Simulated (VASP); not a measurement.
# NbRu (Pm-3m) in VASP: notebook, part 2 of 2

VASP 6.6.1.

## Step 5: Relaxation of the atoms, PBEsol

This run uses another cell than the first one, of 16.18 Å³/atom.

Contents of INCAR:

```
PREC = Accurate
ENCUT = 520
EDIFF = 1E-6
ISMEAR = -1
SIGMA = 0.05
LREAL = F
LASPH = T
NELM = 60
ALGO = Normal
ISIF = 2
LWAVE = F
LCHARG = F
GGA = PS
IBRION = 2
NSW = 50
EDIFFG = -0.01
```

Contents of KPOINTS:

```
Automatic mesh
0
Gamma
  11 11 11
```

Contents of POSCAR:

```
NbRu
1.0
    3.1864880000      0.0000000000      0.0000000000
    0.0000000000      3.1864880000      0.0000000000
    0.0000000000      0.0000000000      3.1864880000
Nb Ru
1 1
Direct
    0.0000000000      0.0000000000      0.0000000000
    0.5000000000      0.5000000000      0.5000000000
```

Potentials or basis: VASP PAW PBE potentials, release 64 (Nb_sv, Ru_pv).

Started as:

```
cat potpaw_PBE.64/Nb_sv/POTCAR potpaw_PBE.64/Ru_pv/POTCAR > POTCAR
mpirun -np 1 vasp_std > vasp.out
```

OUTCAR:

```text
PREC = Accurate
   ENCUT = 520
   EDIFF = 1E-6
   ISMEAR = -1
   LREAL = F
   LASPH = T
   NELM = 60
   ISIF = 2
   GGA = PS
   IBRION = 2
   NSW = 50
   EDIFFG = -0.01

 ion  position               nearest neighbor table
   1  0.000  0.000  0.000-   2 2.76   2 2.76   2 2.76   2 2.76   2 2.76   2 2.76   2 2.76   2 2.76

   2  0.500  0.500  0.500-   1 2.76   1 2.76   1 2.76   1 2.76   1 2.76   1 2.76   1 2.76   1 2.76

  LATTYP: Found a simple cubic cell.
 ALAT       =     3.1864880000

  Lattice vectors:

 A1 = (   3.1864880000,   0.0000000000,   0.0000000000)
 A2 = (   0.0000000000,   3.1864880000,   0.0000000000)
 A3 = (   0.0000000000,   0.0000000000,   3.1864880000)

Analysis of symmetry for initial positions (statically):
=====================================================================
 Subroutine PRICEL returns:
 Original cell was already a primitive cell.

 Routine SETGRP: Setting up the symmetry group for a
 simple cubic supercell.

 Subroutine GETGRP returns: Found 48 space group operations
 (whereof 48 operations were pure point group operations)
 out of a pool of 48 trial point group operations.

The static configuration has the point symmetry O_h .

Analysis of symmetry for dynamics (positions and initial velocities):
=====================================================================
 Subroutine PRICEL returns:
 Original cell was already a primitive cell.

 Routine SETGRP: Setting up the symmetry group for a
 simple cubic supercell.

 Subroutine GETGRP returns: Found 48 space group operations
 (whereof 48 operations were pure point group operations)
 out of a pool of 48 trial point group operations.

The dynamic configuration has the point symmetry O_h .

 Subroutine INISYM returns: Found 48 space group operations
 (whereof 48 operations are pure point group operations),
 and found     1 'primitive' translations

[... 115 lines left out ...]
  volume/ion in A,a.u.               =      16.18       109.17
  Fermi-wavevector in a.u.,A,eV,Ry     =   1.541288  2.912612 32.321575  2.375569
  Thomas-Fermi vector in A             =   2.647255
   LORBIT       =      0    0 simple, 1 ext, 2 COOP (PROOUT), +10 PAW based schemes
   GGA     = PS    functional components
   LHFCALC =     F    Hartree Fock is set to
   AEXX    =    0.0000 exact exchange contribution
   IVDW    =     0    specifies the selected vdW correction
   LEPSILON=     F    determine dielectric tensor
   LRPA    =     F    only Hartree local field effects (RPA)
 conjugate gradient relaxation of ions
 non-spin polarized calculation
  energy-cutoff  :      520.00
  volume of cell :       32.35
 maximum number of plane-waves:       895
 NGX is ok and might be reduce to    24
   NGX = 11   NGY = 11   NGZ = 11

 number of electron      26.9999998 magnetization

 Free energy of the ion-electron system (eV)
  ---------------------------------------------------
  ext. energy  EPLUGINS =         0.00000000
  ---------------------------------------------------
  free energy    TOTEN  =       -21.39050032 eV

  energy without entropy =      -21.36449366  energy(sigma->0) =      -21.37749699

 E-fermi :  12.1532     XC(G=0): -13.2193

 val. band max:       12.1221745469   @ k =   0.4545   0.1818   0.0909
 cond. band min:      12.1555337144   @ k =   0.3636   0.1818   0.0000
 fundamental gap:      0.0333591674
 Fermi energy:        12.1531564023

 k-point     1 :       0.0000    0.0000    0.0000
  band No.  band energies     occupation
      1     -43.3658      2.00000
      2     -30.8639      2.00000
      3     -30.8639      2.00000
      4     -30.8639      2.00000
      5     -19.2513      2.00000
      6     -19.2513      2.00000
[... 457 lines left out ...]
      4     -30.8621      2.00000
      5     -19.4684      2.00000
      6     -19.2729      2.00000
[... 9 lines left out ...]
     16      13.2236      0.00000
     17      13.3539      0.00000

 [... further k-points ...]

------------------------ aborting loop because EDIFF is reached ----------------------------------------

  FORCE on cell =-STRESS in cart. coord.  units (eV):
  Direction    XX          YY          ZZ          XY          YZ          ZX
  --------------------------------------------------------------------------------------
  -------------------------------------------------------------------------------------
  Total       -2.1459553     -2.1459553     -2.1459553      0.0000000      0.0000000      0.0000000
  in kB     -106.2660139   -106.2660139   -106.2660139      0.0000000      0.0000000      0.0000000
  external PRESSURE =    -106.2660139 kB  Pullay stress =       0.0000000 kB

 VOLUME and BASIS-vectors are now :
 -----------------------------------------------------------------------------
  energy-cutoff  :      520.00
  volume of cell :       32.35
      direct lattice vectors                 reciprocal lattice vectors
     3.186488000  0.000000000  0.000000000     0.313825127  0.000000000  0.000000000
     0.000000000  3.186488000  0.000000000     0.000000000  0.313825127  0.000000000
     0.000000000  0.000000000  3.186488000     0.000000000  0.000000000  0.313825127

 POSITION                                       TOTAL-FORCE (eV/Angst)
 -----------------------------------------------------------------------------------
      0.00000      0.00000      0.00000         0.000000      0.000000      0.000000
      1.59324      1.59324      1.59324         0.000000      0.000000      0.000000
 -----------------------------------------------------------------------------------
    total drift:                                0.000000      0.000000     -0.000000

  FREE ENERGIE OF THE ION-ELECTRON SYSTEM (eV)
  ---------------------------------------------------
  free  energy   TOTEN  =       -21.3905003165 eV

  energy  without entropy=      -21.3644936553  energy(sigma->0) =      -21.37749699

 reached required accuracy - stopping structural energy minimisation
```

CONTCAR:

```text
NbRu
   1.00000000000000
     3.1864880000000002    0.0000000000000000    0.0000000000000000
     0.0000000000000000    3.1864880000000002    0.0000000000000000
     0.0000000000000000    0.0000000000000000    3.1864880000000002
  Nb              Ru
     1     1
Direct
     0.0000000000000000    0.0000000000000000    0.0000000000000000
     0.5000000000000000    0.5000000000000000    0.5000000000000000

  0.00000000E+00  0.00000000E+00  0.00000000E+00
  0.00000000E+00  0.00000000E+00  0.00000000E+00
```

Wall time 30 s (1 thread of Intel Xeon 8259CL, shared host); peak memory 0.16 GiB.

Results:

```
Free energy             : -21.3905 eV
Pressure after relaxing : -10.6 GPa
Band gap on the k mesh  : zero (an odd number of electrons rules out a gap without spin polarisation)
```

Final structure:
```xyz
2
Lattice="3.1865 0.0000 0.0000 0.0000 3.1865 0.0000 0.0000 0.0000 3.1865" Properties=species:S:1:pos:R:3 pbc="T T T"
Nb    0.0000    0.0000    0.0000
Ru    1.5932    1.5932    1.5932
```

Levels at points of the mesh, in eV from the Fermi level:
| k point | band 10 | band 11 | band 12 | band 13 | band 14 | band 15 | band 16 | band 17 |
| --- | --- | --- | --- | --- | --- | --- | --- | --- |
| (0.00, 0.00, 0.00) | -5.62 | -2.25 | -2.25 | -2.25 | 0.82 | 0.82 | 3.37 | 3.37 |

Caveat: the relaxation stopped at its first step, so nothing moved; the PAW data sets were made with another functional, which shifts forces and pressure a little.

## Step 6: Overview

| cell | gap on the mesh (eV) | pressure (GPa) |
| --- | --- | --- |
| atoms relaxed from a = 2.611 Å, 2 atoms | none | 441.2 |
| atoms relaxed from a = 2.958 Å, 2 atoms | none | 65.8 |
| atoms relaxed from a = 3.018 Å, 2 atoms | none | 38.2 |
| atoms relaxed from a = 3.186 Å, 2 atoms | none | -10.6 |

Alike in all rows: task relaxation of the atoms; level PBEsol; potentials or basis VASP PAW PBE potentials, release 64 (Nb_sv, Ru_pv); no spin polarisation; k mesh 11 × 11 × 11; cutoff (eV) 520; smearing fermi-dirac 0.05 eV.

Caveats: the relaxation stopped at its first step, so nothing moved; the PAW data sets were made with another functional, which shifts forces and pressure a little.

Absolute energies hang on the potentials; compare differences alone.
